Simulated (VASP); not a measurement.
# ZrSe2: structure and properties in VASP

Aim: relax ZrSe2 with optB86b-vdW, compute its properties on that cell and hold them against experiment. The steps: full relaxation (optB86b-vdW), second relaxation, single point with fields (optB86b-vdW), band structure (optB86b-vdW), density of states (optB86b-vdW), vibrations at Γ (optB86b-vdW), optical spectrum (optB86b-vdW), bands along the symmetry lines (optB86b-vdW + SOC), band structure (HSE06) and band structure (TB-mBJ). The start is a cell from a database of measured crystal structures.

Main program and level: VASP 6.6.1; optB86b-vdW; plane waves and PAW (Zr_sv, Se), in the first sound run; inputs show where later runs differ.

Experimental background.

“Stress-Tuned Optical Transitions in Layered 1T-MX2 (M= Hf, Zr, Sn; X= S, Se) Crystals” (2022, arxiv:2210.12074) quotes from earlier work for ZrSe2, 1T octahedral layered (bulk crystal): band gap (fundamental indirect gap, quoted from earlier experiment) 1.2 eV [Literature value; other experiments cited in the same table give 1.10 and 1.18 eV.].

For ZrSe2, 1T (CdI2 type) (pristine crystal), “Near room-temperature intrinsic exchange bias in an Fe intercalated ZrSe2 spin glass” (2023, arxiv:2307.05595) gives, by Raman, 532 nm excitation: Raman mode (Eg, in-plane) 147 cm⁻¹; Raman mode (A1g, out-of-plane) 194 cm⁻¹.

The database entry behind the starting cell differs from later determinations by our own check (c about 0.8 % long), so it need not match the best structure at ambient conditions.

## (1) The starting structure

Before any relaxation, the start is as follows. Symmetry: P-3m1, No. 164, trigonal system. Conventional cell: a = 3.798 Å, b = 3.798 Å, c = 6.192 Å, α = 90.00°, β = 90.00°, γ = 120.00°. Zr has 6 Se at 2.68 Å nearest. Se has 3 Zr at 2.68 Å nearest. Farther neighbours and most contacts between anions are not listed.

## (2) Full relaxation (optB86b-vdW)

The start need not lie at this functional's minimum. ISIF = 3 frees volume, shape and positions, and EDIFFG sets the threshold on forces and stress at which the search stops. optB86b-vdW pairs nonlocal correlation with a less repulsive exchange of B86b form. LUSE_VDW switches on a nonlocal correlation term for dispersion.

INCAR reads:

```
SYSTEM = ZrSe2
PREC = Accurate
ENCUT = 400
EDIFF = 1E-06
NELM = 100
ISMEAR = 0
SIGMA = 0.05
LREAL = .FALSE.
ALGO = Normal
GGA = MK
AGGAC = 0
LUSE_VDW = .TRUE.
PARAM1 = 0.1234
PARAM2 = 1
LASPH = .TRUE.
NBANDS = 18
LORBIT = 11
LWAVE = .FALSE.
LCHARG = .FALSE.
KPAR = 2
IBRION = 2
NSW = 60
ISIF = 3
EDIFFG = -0.01
```

POSCAR reads:

```
ZrSe2
1.0
    3.7980000000      0.0000000000      0.0000000000
   -1.8990000000      3.2891644836      0.0000000000
    0.0000000000      0.0000000000      6.1920000000
Zr Se
1 2
Direct
    0.0000000000      0.0000000000      0.0000000000
    0.3333333333      0.6666666667      0.2500000000
    0.6666666667      0.3333333333      0.7500000000
```

KPOINTS reads:

```
Automatic mesh
0
Gamma
7 7 4
0 0 0
```

The projector-augmented-wave data sets are Zr_sv and Se (PBE family, release 64).

Run with:

```
> mpirun -np 2 vasp_std
```

Log:

```text
[banner, memory and clock lines left out]
running    2 mpi-ranks, on    1 nodes
 distrk:  each k-point on    1 cores,    2 groups
 distr:  one band on    1 cores,    1 groups

 POSCAR found type information on POSCAR ZrSe
 POSCAR found :  2 types and       3 ions
|                                                                             |
|               ----> ADVICE to this user running VASP <----                  |
|                                                                             |
|     You have switched on vdW-DFT.                                           |
|     This routine was written and supplied by Jiri Klimes. We recommend      |
|     that you carefully read and cite the following publications:            |
|       J. Klimes, D.R. Bowler, A. Michelides                                 |
|          J. Phys.: Cond Matt. 22 022201 (2010)                              |
|       J. Klimes, D.R. Bowler, A. Michelides                                 |
|          Phys. Rev. B. 83, 195131 (2011)                                    |
|     and references therein.                                                 |
|                                                                             |

|                                                                             |
|               ----> ADVICE to this user running VASP <----                  |
|                                                                             |
|     You enforced a specific xc type in the INCAR file but a different       |
|     [... a line on the potential file left out ...]
|     I HOPE YOU KNOW WHAT YOU ARE DOING!                                     |
|                                                                             |

 LDA part: xc-table for (Slater+PW92), standard interpolation
 POSCAR, INCAR and KPOINTS ok, starting setup
 FFT: planning ... GRIDC
 FFT: planning ... GRID_SOFT
 FFT: planning ... GRID
 WAVECAR not read
 entering main loop
       N       E                     dE             d eps       ncg     rms          rms(c)
DAV:   1     0.150745861200E+03    0.15075E+03   -0.10145E+04  1008   0.990E+02
DAV:   2    -0.693906847008E+01   -0.15768E+03   -0.15464E+03  1310   0.253E+02
DAV:   3    -0.155005834395E+02   -0.85615E+01   -0.85231E+01  1640   0.537E+01
DAV:   4    -0.156962132211E+02   -0.19563E+00   -0.19544E+00  1380   0.711E+00
DAV:   5    -0.157003321063E+02   -0.41189E-02   -0.41177E-02  1518   0.849E-01    0.132E+01
DAV:   6    -0.140836603935E+02    0.16167E+01   -0.56525E+00  1120   0.129E+01    0.525E+00
DAV:   7    -0.140343672507E+02    0.49293E-01   -0.42404E-01  1236   0.367E+00    0.263E+00
DAV:   8    -0.140352403056E+02   -0.87305E-03   -0.90102E-02  1332   0.176E+00    0.458E-01
DAV:   9    -0.140362119028E+02   -0.97160E-03   -0.10298E-02  1150   0.695E-01    0.241E-01
DAV:  10    -0.140365134476E+02   -0.30154E-03   -0.93700E-04  1520   0.236E-01    0.897E-02
DAV:  11    -0.140364959096E+02    0.17538E-04   -0.28495E-05  1280   0.336E-02    0.271E-02
DAV:  12    -0.140365018362E+02   -0.59266E-05   -0.18671E-05  1124   0.269E-02    0.849E-03
DAV:  13    -0.140365021780E+02   -0.34187E-06   -0.66321E-07   748   0.474E-03
   1 F= -.14036502E+02 E0= -.14036502E+02  d E =-.140365E+02
 curvature:   0.00 expect dE= 0.000E+00 dE for cont linesearch  0.000E+00
 trial: gam= 0.00000 g(F)=  0.115E-01 g(S)=  0.864E-02 ort = 0.000E+00 (trialstep = 0.100E+01)
 search vector abs. value=  0.202E-01
 bond charge predicted
       N       E                     dE             d eps       ncg     rms          rms(c)
DAV:   1    -0.140729141945E+02   -0.36412E-01   -0.14003E+00  1062   0.918E+00    0.148E+00
DAV:   2    -0.140493266573E+02    0.23588E-01   -0.11991E-01  1214   0.250E+00    0.525E-01
DAV:   3    -0.140442847638E+02    0.50419E-02   -0.14536E-02  1290   0.687E-01    0.191E-01
DAV:   4    -0.140437754996E+02    0.50926E-03   -0.46629E-03  1596   0.401E-01    0.130E-01
DAV:   5    -0.140439323875E+02   -0.15689E-03   -0.21208E-04  1364   0.910E-02    0.690E-02
DAV:   6    -0.140440154656E+02   -0.83078E-04   -0.32881E-04  1636   0.924E-02    0.139E-02
DAV:   7    -0.140440162759E+02   -0.81031E-06   -0.80378E-06  1160   0.191E-02
   2 F= -.14044016E+02 E0= -.14044016E+02  d E =-.751410E-02
[... from here on, the cycles between the ionic steps are left out ...]
   3 F= -.14044539E+02 E0= -.14044539E+02  d E =-.803644E-02
   4 F= -.14049614E+02 E0= -.14049614E+02  d E =-.507588E-02
   5 F= -.14049748E+02 E0= -.14049748E+02  d E =-.520953E-02
   6 F= -.14050641E+02 E0= -.14050641E+02  d E =-.892673E-03
   7 F= -.14052414E+02 E0= -.14052414E+02  d E =-.266621E-02
   8 F= -.14051491E+02 E0= -.14051485E+02  d E =-.174263E-02
   9 F= -.14052794E+02 E0= -.14052794E+02  d E =-.304623E-02
  10 F= -.14053230E+02 E0= -.14053230E+02  d E =-.435611E-03
  11 F= -.14053660E+02 E0= -.14053659E+02  d E =-.866010E-03
  12 F= -.14053660E+02 E0= -.14053659E+02  d E =-.865606E-03
  13 F= -.14053701E+02 E0= -.14053700E+02  d E =-.413078E-04
 ZBRENT: can't locate minimum, use default step
 trial-energy change:   -0.000041  1 .order   -0.000042   -0.000044   -0.000041
 step:   1.0386(harm=  4.0724)  dis= 0.00165  next Energy=   -14.054002 (dE=-0.342E-03)
 bond charge predicted
       N       E                     dE             d eps       ncg     rms          rms(c)
DAV:   1    -0.140539179831E+02   -0.21670E-03   -0.79400E-03  1036   0.679E-01    0.807E-02
DAV:   2    -0.140538171256E+02    0.10086E-03   -0.37762E-04  1146   0.138E-01    0.344E-02
DAV:   3    -0.140537858435E+02    0.31282E-04   -0.87146E-05  1358   0.688E-02    0.184E-02
DAV:   4    -0.140537858718E+02   -0.28266E-07   -0.10739E-05  1452   0.170E-02    0.119E-02
DAV:   5    -0.140537869068E+02   -0.10350E-05   -0.95928E-07   678   0.646E-03    0.440E-03
DAV:   6    -0.140537873820E+02   -0.47524E-06   -0.15003E-06   834   0.591E-03
  14 F= -.14053787E+02 E0= -.14053786E+02  d E =-.127397E-03
 curvature:  -0.87 expect dE=-0.299E-04 dE for cont linesearch -0.235E-04
 trial: gam=-0.24143 g(F)=  0.383E-05 g(S)=  0.305E-04 ort = 0.726E-04 (trialstep = 0.415E+00)
 search vector abs. value=  0.107E-04
 reached required accuracy - stopping structural energy minimisation
```

The job ended after 12 min (2 MPI ranks of Intel Xeon Platinum 8488C (Sapphire Rapids), shared host; peak memory 0.78 GiB; 25 min of CPU time).

Lines that name or quote the potential files are left out of all logs, and their timing lines are given in words.

From OUTCAR (step 2):

```text
ion  position               nearest neighbor table
   1  0.000  0.000  0.000-   2 2.68   3 2.68   3 2.68   2 2.68   3 2.68   2 2.68
   2  0.333  0.667  0.250-   1 2.68   1 2.68   1 2.68
   3  0.667  0.333  0.750-   1 2.68   1 2.68   1 2.68

  LATTYP: Found a hexagonal cell.
 ALAT       =     3.7980000000
 C/A-ratio  =     1.6303317536

 Subroutine GETGRP returns: Found 12 space group operations
 (whereof 12 operations were pure point group operations)

The static configuration has the point symmetry D_3d.

 Found     28 irreducible k-points:

   k-points           NKPTS =     28   k-points in BZ     NKDIM =     28   number of bands    NBANDS=     18

   dimension x,y,z NGX =    28 NGY =   28 NGZ =   40
   dimension x,y,z NGXF=    56 NGYF=   56 NGZF=   80

   ENCUT  =  400.0 eV  29.40 Ry    5.42 a.u.   6.19  6.19 10.10*2*pi/ulx,y,z

   NELECT =      24.0000    total number of electrons

 k-points in reciprocal lattice and weights: Automatic mesh
   0.00000000  0.00000000  0.00000000       0.005
   0.14285714  0.00000000  0.00000000       0.031
   0.28571429  0.00000000  0.00000000       0.031
   0.42857143  0.00000000  0.00000000       0.031
   0.14285714  0.14285714  0.00000000       0.031
   0.28571429  0.14285714  0.00000000       0.061
   0.42857143  0.14285714  0.00000000       0.031
   0.28571429  0.28571429  0.00000000       0.031
   0.00000000  0.00000000  0.25000000       0.010
[...]
0.42857143  0.14285714  0.50000000       0.031
   0.28571429  0.28571429  0.50000000       0.031

 average (electrostatic) potential at core
       1 -79.9627       2 -53.1823       3 -53.1823

 E-fermi :   4.6107

 k-point     1 :       0.0000    0.0000    0.0000
  band No.  band energies     occupation
    ...
      8       1.8423      2.00000
      9       1.8423      2.00000
     10       4.4496      1.99999
     11       4.4496      1.99999
     12       4.5002      1.99822
     13       5.4957      0.00000
     14       5.4957      0.00000
     15       5.8481      0.00000
     16       8.5677      0.00000
     17       8.5677      0.00000
    ...

 k-point     2 :       0.1429    0.0000    0.0000
  band No.  band energies     occupation
    ...
      8       1.5769      2.00000
      9       1.9371      2.00000
     10       3.0607      2.00000
     11       3.8486      2.00000
     12       4.3354      2.00000
     13       5.4765      0.00000
     14       6.0892      0.00000
     15       6.1950      0.00000
     16       8.2789      0.00000
     17       8.5813      0.00000
    ...

 k-point     3 :       0.2857    0.0000    0.0000
  band No.  band energies     occupation
    ...
      8       1.1098      2.00000
      9       1.4772      2.00000
     10       2.0664      2.00000
     11       3.2596      2.00000
     12       3.4265      2.00000
     13       5.1434      0.00000
     14       6.6326      0.00000
     15       6.8042      0.00000
     16       8.8834      0.00000
     17       8.9370      0.00000
    ...

Total vdW correction in eV:      3.6491697

  Total       -0.0286220     -0.0286220      0.0160730      0.0000000      0.0000000      0.0000000
  in kB       -0.6074420     -0.6074420      0.3411154      0.0000000      0.0000000      0.0000000
  external PRESSURE =      -0.2912562 kB  Pullay stress =       0.0000000 kB

  energy-cutoff  :      400.00
  volume of cell :       75.49
      direct lattice vectors                 reciprocal lattice vectors
     3.768420586  0.000000000 -0.000000000     0.265363161  0.153207493 -0.000000000
    -1.884210293  3.263547959  0.000000000    -0.000000000  0.306414985 -0.000000000
     0.000000000  0.000000000  6.138407470     0.000000000 -0.000000000  0.162908703

 POSITION                                       TOTAL-FORCE (eV/Angst)
 -----------------------------------------------------------------------------------
      3.76842      0.00000     -0.00000         0.000000      0.000000     -0.000000
     -0.00000      2.17570      1.59170         0.000000      0.000000      0.006299
      1.88421      1.08785      4.54671        -0.000000     -0.000000     -0.006299
 -----------------------------------------------------------------------------------
    total drift:                                0.000000      0.000000     -0.000000

  FREE ENERGIE OF THE ION-ELECTRON SYSTEM (eV)
  ---------------------------------------------------
  free  energy   TOTEN  =       -14.0537873820 eV

  energy  without entropy=      -14.0537850399  energy(sigma->0) =      -14.05378621

Total vdW correction in eV:      3.6491623

 reached required accuracy - stopping structural energy minimisation

 total charge
# of ion       s       p       d       tot
------------------------------------------
    1        2.167   6.005   1.468   9.641
    2        1.466   2.394   0.029   3.888
    3        1.466   2.394   0.029   3.888
--------------------------------------------------
tot          5.099  10.792   1.526  17.417

[... 3 further parts left out ...]
```

The gap is read on the k-mesh alone, so it is an upper bound where the band edges lie off the mesh. The PAW data sets were made with PBE, which is usual practice but a small mismatch for other functionals. The run keeps the 12 symmetry operations of its start, so it cannot find a distortion of lower symmetry.

Relaxation path:

```tsv
step	energy less that of the first step (eV)	largest force (eV/Å)	pressure (GPa)	volume (Å³)
1	0.0000	0.3456	0.53	77.35
2	-0.0075	0.0013	-1.14	78.31
3	-0.0080	0.0682	-0.80	78.11
4	-0.0131	0.0574	-0.20	77.11
5	-0.0132	0.0550	-0.08	76.93
6	-0.0141	0.0627	-0.01	76.70
7	-0.0159	0.0846	0.22	76.03
8	-0.0150	0.1243	0.74	74.69
9	-0.0163	0.1018	0.42	75.54
10	-0.0167	0.0773	0.28	75.55
11	-0.0172	0.0192	-0.04	75.57
12	-0.0172	0.0176	-0.05	75.57
13	-0.0172	0.0149	-0.05	75.55
14	-0.0173	0.0063	-0.03	75.49
```

```tsv
conventional cell, symmetrised	before	after	change
a (Å)	3.798	3.768	-0.8 %
b (Å)	3.798	3.768	-0.8 %
c (Å)	6.192	6.138	-0.9 %
volume (Å³/atom)	25.78	25.16	-2.4 %
```

The atoms that moved most (Å, as changes of fractional coordinates times the final cell):

```tsv
atom	dx	dy	dz	length
Se2	0.000	0.000	0.057	0.057
Se3	0.000	0.000	-0.057	0.057
```

Final coordinates:

```cif
data_structure
_symmetry_space_group_name_H-M 'P 1'
_symmetry_Int_Tables_number 1
_cell_length_a 3.7684
_cell_length_b 3.7684
_cell_length_c 6.1384
_cell_angle_alpha 90.000
_cell_angle_beta 90.000
_cell_angle_gamma 120.000
_cell_volume 75.49
loop_
_atom_site_label
_atom_site_type_symbol
_atom_site_fract_x
_atom_site_fract_y
_atom_site_fract_z
_atom_site_occupancy
Zr1 Zr 0.00000 0.00000 0.00000 1
Se2 Se 0.33333 0.66667 0.25930 1
Se3 Se 0.66667 0.33333 0.74070 1
```

This step gave:

```yaml
electrons: 24
bands: 18
irreducible_k_points: 28
symmetry_operations: 12
free_energy_toten: -14.05 eV
fermi_energy: 4.611 eV
pressure: -0.02913 GPa
metallic: no
valence_top_at_k: 0, 0, 0
conduction_bottom_at_k: 0.4286, 0, 0.5
least_direct_gap_at_k: 0, 0, 0
scf_cycles_over_all_ionic_steps: 92
gap_on_the_k_mesh: 0.2384 eV
least_direct_gap_on_the_k_mesh: 0.9955 eV
```

It ends with a largest force of 0.006 eV/Å and a pressure of -0.03 GPa. The volume lies -2.4 % from that of the database's start, which holds the thermal and zero-point expansion of its experiment.

[end of part 1 of 7]

[Lines on the potential files, build, host, timing and source positions are cut from VASP's logs without a mark.]

[Logs are printed without paths, hosts, clocks, repeated set-up lines and the standing remarks that a program may print on its own settings, such as how far it seeks lower states.]

[Hosts, paths, dates, database ids (printed as entryN), source tags and the programs' standing remarks are cut or masked in the printed files.]

[A measured line is paired with the nearest computed mode of its activity, which favours agreement.]

[In band tables of VASP the shares of atoms and orbitals are scaled to a sum of 1 inside the atoms' spheres.]
